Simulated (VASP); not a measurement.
# MgTe: lattice, stiffness and zone-centre modes

What lattice, stiffness and vibrations does MgTe have at one level of theory? The starting structure is a measured crystal structure from the Crystallography Open Database. All runs use LDA.

Main program and level: VASP 6.6.1; Kohn-Sham DFT with plane waves and PAW; LDA.

## 1. The structure

Symmetry: P6_3mc, No. 186, hexagonal system. Conventional cell: a = 4.520 Å, b = 4.520 Å, c = 7.330 Å, α = 90.00°, β = 90.00°, γ = 120.00°. Te has 4 Mg at 2.74 to 2.82 Å nearest. Nearest to Mg lie 4 Te at 2.74 to 2.82 Å. Farther neighbours and most contacts between anions are not listed.

## 2. Relaxation

This run starts from the cell of an earlier relaxation, which isn't shown; the restart sets up the plane waves anew.

INCAR

```
SYSTEM = MgTe
PREC = Accurate
ENCUT = 500
EDIFF = 1E-07
NELM = 100
ISMEAR = 0
SIGMA = 0.03
LREAL = .FALSE.
ALGO = Normal
GGA = CA
NBANDS = 14
LORBIT = 11
LWAVE = .FALSE.
LCHARG = .FALSE.
KPAR = 8
IBRION = 2
NSW = 50
ISIF = 3
EDIFFG = -0.002
```

POSCAR

```
MgTe
1.0
    4.5094790297      0.0000000000      0.0000000000
   -2.2547395149      3.9053233975      0.0000000000
    0.0000000000      0.0000000000      7.3322140175
Te Mg
2 2
Direct
    0.6666666667      0.3333333333      0.8808217095
    0.3333333333      0.6666666667      0.3808217095
    0.6666666667      0.3333333333      0.5041782905
    0.3333333333      0.6666666667      0.0041782905
```

KPOINTS

```
Automatic mesh
0
Gamma
6 6 4
0 0 0
```

Potentials, in the order of the species: Te and Mg (LDA family, release 64).

Started as:

```console
$ mpirun -np 8 vasp_std
```

Log:

```text
[banner, memory and clock lines left out]
running    8 mpi-ranks, on    1 nodes
 distrk:  each k-point on    1 cores,    8 groups
 distr:  one band on    1 cores,    1 groups

 POSCAR found type information on POSCAR TeMg
 POSCAR found :  2 types and       4 ions
|                                                                             |
|           W    W    AA    RRRRR   N    N  II  N    N   GGGG   !!!           |
|           W    W   A  A   R    R  NN   N  II  NN   N  G    G  !!!           |
|           W    W  A    A  R    R  N N  N  II  N N  N  G       !!!           |
|           W WW W  AAAAAA  RRRRR   N  N N  II  N  N N  G  GGG   !            |
|           WW  WW  A    A  R   R   N   NN  II  N   NN  G    G                |
|           W    W  A    A  R    R  N    N  II  N    N   GGGG   !!!           |
|                                                                             |
|     For optimal performance we recommend to set                             |
|       NCORE = 2 up to number-of-cores-per-socket                            |
|     NCORE specifies how many cores store one orbital (NPAR=cpu/NCORE).      |
|     This setting can greatly improve the performance of VASP for DFT.       |
|     The default, NCORE=1 might be grossly inefficient on modern             |
|     multi-core architectures or massively parallel machines. Do your        |
|     Unfortunately you need to use the default for GW and RPA                |
|     calculations (for HF NCORE is supported but not extensively tested      |
|     yet).                                                                   |
|                                                                             |

 LDA part: xc-table for (Slater(with rela. corr.)+CA(PZ))
 , standard interpolation
 POSCAR, INCAR and KPOINTS ok, starting setup
 FFT: planning ... GRIDC
 FFT: planning ... GRID_SOFT
 FFT: planning ... GRID
 WAVECAR not read
 entering main loop
       N       E                     dE             d eps       ncg     rms          rms(c)
DAV:   1     0.570911938458E+02    0.57091E+02   -0.52620E+03   588   0.852E+02
DAV:   2    -0.104528937991E+02   -0.67544E+02   -0.61656E+02   844   0.126E+02
DAV:   3    -0.150036357579E+02   -0.45507E+01   -0.45263E+01   780   0.359E+01
DAV:   4    -0.150899417439E+02   -0.86306E-01   -0.86298E-01   782   0.608E+00
DAV:   5    -0.150912053621E+02   -0.12636E-02   -0.12636E-02   834   0.719E-01    0.422E+00
DAV:   6    -0.146996838924E+02    0.39152E+00   -0.48892E-01   660   0.301E+00    0.277E+00
DAV:   7    -0.146203750768E+02    0.79309E-01   -0.30503E-01   690   0.238E+00    0.113E+00
DAV:   8    -0.146175754034E+02    0.27997E-02   -0.14962E-02   624   0.634E-01    0.165E-01
DAV:   9    -0.146176062997E+02   -0.30896E-04   -0.39515E-04   780   0.128E-01    0.802E-02
DAV:  10    -0.146176331105E+02   -0.26811E-04   -0.40112E-05   666   0.368E-02    0.181E-02
DAV:  11    -0.146176328857E+02    0.22486E-06   -0.59276E-06   774   0.121E-02    0.128E-02
DAV:  12    -0.146176327800E+02    0.10569E-06   -0.61359E-07   696   0.396E-03    0.261E-03
DAV:  13    -0.146176327354E+02    0.44610E-07   -0.35498E-07   696   0.247E-03
   1 F= -.14617633E+02 E0= -.14617633E+02  d E =-.146176E+02
 curvature:   0.00 expect dE= 0.000E+00 dE for cont linesearch  0.000E+00
 trial: gam= 0.00000 g(F)=  0.176E-07 g(S)=  0.140E-05 ort = 0.000E+00 (trialstep = 0.100E+01)
 search vector abs. value=  0.141E-05
 reached required accuracy - stopping structural energy minimisation
```

The job ended after 22 s (8 MPI ranks of AMD EPYC 7571, shared host; peak memory 1.7 GiB).

Lines that name or quote the potential files are left out of all logs, and their timing lines are given in words.

From OUTCAR (step 2):

```text
ion  position               nearest neighbor table
   1  0.667  0.333  0.881-   4 2.76   4 2.76   4 2.76   3 2.76
   2  0.333  0.667  0.381-   3 2.76   3 2.76   3 2.76   4 2.76
   3  0.667  0.333  0.504-   2 2.76   2 2.76   2 2.76   1 2.76
   4  0.333  0.667  0.004-   1 2.76   1 2.76   1 2.76   2 2.76

  LATTYP: Found a hexagonal cell.
 ALAT       =     4.5094790297
 C/A-ratio  =     1.6259558963

 Subroutine GETGRP returns: Found 12 space group operations
 (whereof  6 operations were pure point group operations)

The static configuration has the point symmetry C_3v.
 The point group associated with its full space group is C_6v.

 Found     21 irreducible k-points:

   k-points           NKPTS =     21   k-points in BZ     NKDIM =     21   number of bands    NBANDS=     14

   dimension x,y,z NGX =    36 NGY =   36 NGZ =   54
   dimension x,y,z NGXF=    72 NGYF=   72 NGZF=  108

   ENCUT  =  500.0 eV  36.75 Ry    6.06 a.u.   8.22  8.22 13.37*2*pi/ulx,y,z

   NELECT =      16.0000    total number of electrons

 k-points in reciprocal lattice and weights: Automatic mesh
   0.00000000  0.00000000  0.00000000       0.007
   0.16666667 -0.00000000  0.00000000       0.042
   0.33333333  0.00000000  0.00000000       0.042
   0.50000000  0.00000000  0.00000000       0.021
   0.16666667  0.16666667  0.00000000       0.042
   0.33333333  0.16666667  0.00000000       0.083
   0.33333333  0.33333333  0.00000000       0.014
   0.00000000  0.00000000  0.25000000       0.014
   0.16666667 -0.00000000  0.25000000       0.083
[...]
0.33333333  0.16666667  0.50000000       0.083
   0.33333333  0.33333333  0.50000000       0.014

 average (electrostatic) potential at core
       1 -91.4489       2 -91.4489       3 -38.7975       4 -38.7975

 E-fermi :   2.2420

 k-point     1 :       0.0000    0.0000    0.0000
  band No.  band energies     occupation
    ...
      4       1.5420      2.00000
      5       1.5420      2.00000
      6       2.0550      2.00000
      7       2.0550      2.00000
      8       2.0691      2.00000
      9       4.5190      0.00000
     10       4.9818      0.00000
     11       7.2984      0.00000
     12       7.2984      0.00000
     13       7.6938      0.00000
    ...

 k-point     2 :       0.1667   -0.0000    0.0000
  band No.  band energies     occupation
    ...
      4       0.6269      2.00000
      5       1.0645      2.00000
      6       1.2926      2.00000
      7       1.9292      2.00000
      8       1.9479      2.00000
      9       5.4705      0.00000
     10       5.7226      0.00000
     11       7.0224      0.00000
     12       7.5910      0.00000
     13       7.6732      0.00000
    ...

 k-point     3 :       0.3333    0.0000    0.0000
  band No.  band energies     occupation
    ...
      4      -0.3901      2.00000
      5      -0.1201      2.00000
      6       0.9121      2.00000
      7       1.4550      2.00000
      8       1.7087      2.00000
      9       5.3459      0.00000
     10       6.0031      0.00000
     11       6.5575      0.00000
     12       7.6579      0.00000
     13       7.9387      0.00000
    ...

  Total       -0.0057308     -0.0057308     -0.0070750      0.0000000      0.0000000      0.0000000
  in kB       -0.0711067     -0.0711067     -0.0877844      0.0000000      0.0000000      0.0000000
  external PRESSURE =      -0.0766659 kB  Pullay stress =       0.0000000 kB

  energy-cutoff  :      500.00
  volume of cell :      129.13
      direct lattice vectors                 reciprocal lattice vectors
     4.509479030  0.000000000  0.000000000     0.221755106  0.128030370  0.000000000
    -2.254739515  3.905323398  0.000000000     0.000000000  0.256060740  0.000000000
     0.000000000  0.000000000  7.332214018     0.000000000  0.000000000  0.136384453

 POSITION                                       TOTAL-FORCE (eV/Angst)
 -----------------------------------------------------------------------------------
      2.25474      1.30177      6.45837         0.000000      0.000000      0.000302
     -0.00000      2.60355      2.79227        -0.000000     -0.000000      0.000302
      2.25474      1.30177      3.69674        -0.000000      0.000000     -0.000302
     -0.00000      2.60355      0.03064        -0.000000     -0.000000     -0.000302
 -----------------------------------------------------------------------------------
    total drift:                               -0.000000     -0.000000     -0.000058

  FREE ENERGIE OF THE ION-ELECTRON SYSTEM (eV)
  ---------------------------------------------------
  free  energy   TOTEN  =       -14.6176327354 eV

  energy  without entropy=      -14.6176327354  energy(sigma->0) =      -14.61763274

 reached required accuracy - stopping structural energy minimisation

 total charge
# of ion       s       p       d       tot
------------------------------------------
    1        1.343   2.172   0.011   3.526
    2        1.343   2.172   0.011   3.526
    3        0.183   0.141   0.026   0.350
    4        0.183   0.141   0.026   0.350
--------------------------------------------------
tot          3.053   4.625   0.074   7.752

[... 3 further parts left out ...]
```

The run keeps the 12 symmetry operations of its start, so it cannot find a distortion of lower symmetry.

The relaxed cell holds 32.282 Å³ an atom, with a = 4.509 Å (-0.2 % against the database cell) and c = 7.332 Å (+0.0 % against the database cell). Pressures at 0.985 and 1.015 times this volume, from two more relaxations that aren't shown, give a bulk modulus of 39.3 GPa.

## 3. Elastic constants

INCAR

```
SYSTEM = MgTe
PREC = Accurate
ENCUT = 700
EDIFF = 1E-08
NELM = 100
ISMEAR = 0
SIGMA = 0.03
LREAL = .FALSE.
ALGO = Normal
GGA = CA
NBANDS = 14
LORBIT = 11
LWAVE = .FALSE.
LCHARG = .FALSE.
KPAR = 8
IBRION = 6
NFREE = 2
POTIM = 0.015
ISIF = 3
NSW = 1
```

POSCAR is that of step 2.

KPOINTS

```
Automatic mesh
0
Gamma
9 9 4
0 0 0
```

Started as:

```console
$ mpirun -np 8 vasp_std
```

Log:

```text
[banner, memory and clock lines left out]
running    8 mpi-ranks, on    1 nodes
[...]
[... a notice as in an earlier step ...]

 LDA part: xc-table for (Slater(with rela. corr.)+CA(PZ))
 , standard interpolation
 POSCAR, INCAR and KPOINTS ok, starting setup
[...]
entering main loop
       N       E                     dE             d eps       ncg     rms          rms(c)
DAV:   1     0.670659256450E+02    0.67066E+02   -0.63788E+03  1008   0.112E+03
DAV:   2    -0.890723266408E+01   -0.75973E+02   -0.68328E+02  1332   0.136E+02
DAV:   3    -0.149604367373E+02   -0.60532E+01   -0.60072E+01  1350   0.423E+01
DAV:   4    -0.150899734288E+02   -0.12954E+00   -0.12952E+00  1286   0.732E+00
[...]
DAV:  12    -0.146199949724E+02    0.88405E-07   -0.52529E-07  1212   0.372E-03    0.272E-03
DAV:  13    -0.146199949279E+02    0.44536E-07   -0.37320E-07  1284   0.253E-03    0.143E-03
DAV:  14    -0.146199949251E+02    0.27254E-08   -0.11389E-08   844   0.642E-04
   1 F= -.14619995E+02 E0= -.14619995E+02  d E =-.180943E-14
[...]
2 F= -.14612987E+02 E0= -.14612987E+02  d E =-.118049E-13
   3 F= -.14612884E+02 E0= -.14612884E+02  d E =-.196479E-14
   4 F= -.14613013E+02 E0= -.14613013E+02  d E =-.305021E-15
   5 F= -.14612851E+02 E0= -.14612851E+02  d E =-.413525E-13
   6 F= -.14612530E+02 E0= -.14612530E+02  d E =-.386037E-11
   7 F= -.14611746E+02 E0= -.14611746E+02  d E =-.657538E-13
   8 F= -.14617570E+02 E0= -.14617570E+02  d E =-.139237E-15
   9 F= -.14617570E+02 E0= -.14617570E+02  d E =-.139813E-15
  10 F= -.14618479E+02 E0= -.14618479E+02  d E =-.724916E-16
  11 F= -.14618479E+02 E0= -.14618479E+02  d E =-.720332E-16
  12 F= -.14618481E+02 E0= -.14618481E+02  d E =-.129146E-16
  13 F= -.14618481E+02 E0= -.14618481E+02  d E =-.127661E-16
  14 F= -.14619463E+02 E0= -.14619463E+02  d E =-.598647E-15
  15 F= -.14619463E+02 E0= -.14619463E+02  d E =-.599479E-15
  16 F= -.14619360E+02 E0= -.14619360E+02  d E =-.202806E-13
  17 F= -.14619342E+02 E0= -.14619342E+02  d E =-.637566E-15
  18 F= -.14619485E+02 E0= -.14619485E+02  d E =-.135425E-14
  19 F= -.14619485E+02 E0= -.14619485E+02  d E =-.135374E-14
  20 F= -.14619381E+02 E0= -.14619381E+02  d E =-.894660E-15
  21 F= -.14619402E+02 E0= -.14619402E+02  d E =-.222642E-13
 Finite differences progress:
  Degree of freedom:  10/ 10
  Displacement:        2/  2
  Total:              20/ 20
```

Wall time 24 min (8 MPI ranks); peak memory 7 GiB.

From OUTCAR (step 3):

```text
  Total        0.0368530      0.0368530     -0.1007849     -0.0000000     -0.0000000      0.0000000
  in kB        0.4572622      0.4572622     -1.2505111     -0.0000000     -0.0000000      0.0000000
  external PRESSURE =      -0.1119956 kB  Pullay stress =       0.0000000 kB

 POSITION                                       TOTAL-FORCE (eV/Angst)
 -----------------------------------------------------------------------------------
      2.25474      1.30177      6.45837        -0.000000      0.000000     -0.044861
     -0.00000      2.60355      2.79227        -0.000000     -0.000000     -0.018575
      2.25474      1.30177      3.68174         0.000000     -0.000000      0.078253
     -0.00000      2.60355      0.03064         0.000000     -0.000000     -0.014817
 -----------------------------------------------------------------------------------
    total drift:                               -0.000000     -0.000000     -0.000021

  FREE ENERGIE OF THE ION-ELECTRON SYSTEM (eV)
  ---------------------------------------------------
  free  energy   TOTEN  =       -14.6194015256 eV

  energy  without entropy=      -14.6194015256  energy(sigma->0) =      -14.61940153

[... 3 further parts left out ...]
[key lines of the parts left out:]
E-fermi :   2.2184
```

The last energy, forces and stress in OUTCAR belong to the last displaced cell, not to that of POSCAR.

The elastic tensor has C11 = 56.0, C12 = 33.5, C44 = 10.1 GPa, among others; its Hill averages are a bulk modulus of 39.3 and a shear modulus of 11.6 GPa.

## 4. Modes of the relaxed cell

INCAR

```
SYSTEM = MgTe
PREC = Accurate
ENCUT = 500
EDIFF = 1E-08
NELM = 100
ISMEAR = 0
SIGMA = 0.03
LREAL = .FALSE.
ALGO = Normal
GGA = CA
NBANDS = 14
LORBIT = 11
LWAVE = .FALSE.
LCHARG = .FALSE.
KPAR = 8
IBRION = 8
LEPSILON = .TRUE.
LPEAD = .TRUE.
ISIF = 2
```

POSCAR is that of step 3.

KPOINTS

```
Automatic mesh
0
Gamma
10 10 6
0 0 0
```

Started as:

```console
$ mpirun -np 8 vasp_std
```

Log:

```text
[... set-up lines as in an earlier step ...]
 entering main loop
       N       E                     dE             d eps       ncg     rms          rms(c)
DAV:   1     0.554080019079E+02    0.55408E+02   -0.52353E+03  1568   0.849E+02
DAV:   2    -0.102926314004E+02   -0.65701E+02   -0.59821E+02  2186   0.123E+02
DAV:   3    -0.149987729868E+02   -0.47061E+01   -0.46828E+01  2120   0.365E+01
DAV:   4    -0.150913152045E+02   -0.92542E-01   -0.92534E-01  2074   0.627E+00
[...]
DAV:  12    -0.146196637502E+02    0.11186E-06   -0.62524E-07  1826   0.399E-03    0.270E-03
DAV:  13    -0.146196637100E+02    0.40154E-07   -0.32296E-07  2012   0.237E-03    0.138E-03
DAV:  14    -0.146196637076E+02    0.24345E-08   -0.96470E-09  1288   0.595E-04
   1 F= -.14619664E+02 E0= -.14619664E+02  d E =-.342449E-11
 Linear response reoptimize wavefunctions to high precision
DAV:   1    -0.146196637061E+02    0.14945E-08   -0.66711E-09  1820   0.392E-04
DAV:   2    -0.146196637061E+02   -0.33992E-10   -0.10859E-10   928   0.750E-05
 Linear response to external field (no local field effect), progress :
[...]
RMM:  10    -0.216738704287E-02   -0.55306E-08   -0.10600E-08 16729   0.908E-06    0.191E-06
 first order change of Fermi-energy   0.49035E-06
 force on displaced ion       3 direction 1 :  -4.533   0.000   0.000
 Born effective charge ion    3 direction 1 :   1.864   0.000   0.000
 Linear response progress:
  Degree of freedom:   4/  4
       N       E                     dE             d eps       ncg     rms          rms(c)
RMM:   1    -0.417561353216E-02   -0.41756E-02   -0.24936E-03  4908   0.375E-01
RMM:   2    -0.314119994967E-02    0.10344E-02   -0.53996E-04  3350   0.108E-01    0.542E-02
RMM:   3    -0.304076735537E-02    0.10043E-03   -0.73630E-05  3540   0.286E-02    0.297E-02
RMM:   4    -0.295482367746E-02    0.85944E-04   -0.10398E-04  3691   0.268E-02    0.625E-03
[...]
RMM:   9    -0.293584904077E-02   -0.95551E-07   -0.11972E-07  3738   0.130E-04    0.204E-05
RMM:  10    -0.293586585750E-02   -0.16817E-07   -0.15312E-08  3873   0.397E-05    0.108E-05
RMM:  11    -0.293587025017E-02   -0.43927E-08    0.32282E-08  3899   0.118E-05    0.288E-06
 first order change of Fermi-energy  -0.16192E+00
 force on displaced ion       3 direction 3 :   0.000   0.000  -5.366
 Born effective charge ion    3 direction 3 :   0.000   0.000   1.955
 Born effective charges drift removed
 Linear response finished
```

Run time: 23 min. Hardware: 8 MPI ranks; peak memory 11 GiB.

From OUTCAR (step 4):

```text
  Total       -0.0146798     -0.0146798      0.0006630      0.0000000     -0.0000000      0.0000000
  in kB       -0.1821427     -0.1821427      0.0082269      0.0000000     -0.0000000      0.0000000
  external PRESSURE =      -0.1186862 kB  Pullay stress =       0.0000000 kB

 POSITION                                       TOTAL-FORCE (eV/Angst)
 -----------------------------------------------------------------------------------
      2.25474      1.30177      6.45837         0.000000     -0.000000      0.000233
     -0.00000      2.60355      2.79227        -0.000000      0.000000      0.000233
      2.25474      1.30177      3.69674         0.000000     -0.000000     -0.000233
     -0.00000      2.60355      0.03064        -0.000000     -0.000000     -0.000233
 -----------------------------------------------------------------------------------
    total drift:                               -0.000000     -0.000000     -0.000056

 MACROSCOPIC STATIC DIELECTRIC TENSOR (including local field effects in DFT)
 ------------------------------------------------------
           5.574704    -0.000000    -0.000000
          -0.000000     5.574704     0.000000
           0.000000     0.000000     5.698536
 ------------------------------------------------------

 MACROSCOPIC STATIC DIELECTRIC TENSOR IONIC CONTRIBUTION
 ------------------------------------------------------
           2.121782    -0.000000    -0.000000
          -0.000000     2.121782    -0.000000
          -0.000000    -0.000000     2.446213
 ------------------------------------------------------

[... 1 part as in an earlier step ...]

[... 1 further part left out ...]
```

The zone-centre modes at 32.282 Å³ an atom are B1 (2) 269.3, E1 247.3, E2 (2) 243.1, A1 241.4, B1 (1) 116.9, E2 (1) 36.2 cm⁻¹.

[end of part 1 of 2]

[Lines on the potential files, build, host, timing and source positions are cut from VASP's logs without a mark.]

[Logs are printed without paths, hosts, clocks, repeated set-up lines and the standing remarks that a program may print on its own settings, such as how far it seeks lower states.]

[Hosts, paths, dates, database ids (printed as entryN), source tags and the programs' standing remarks are cut or masked in the printed files.]
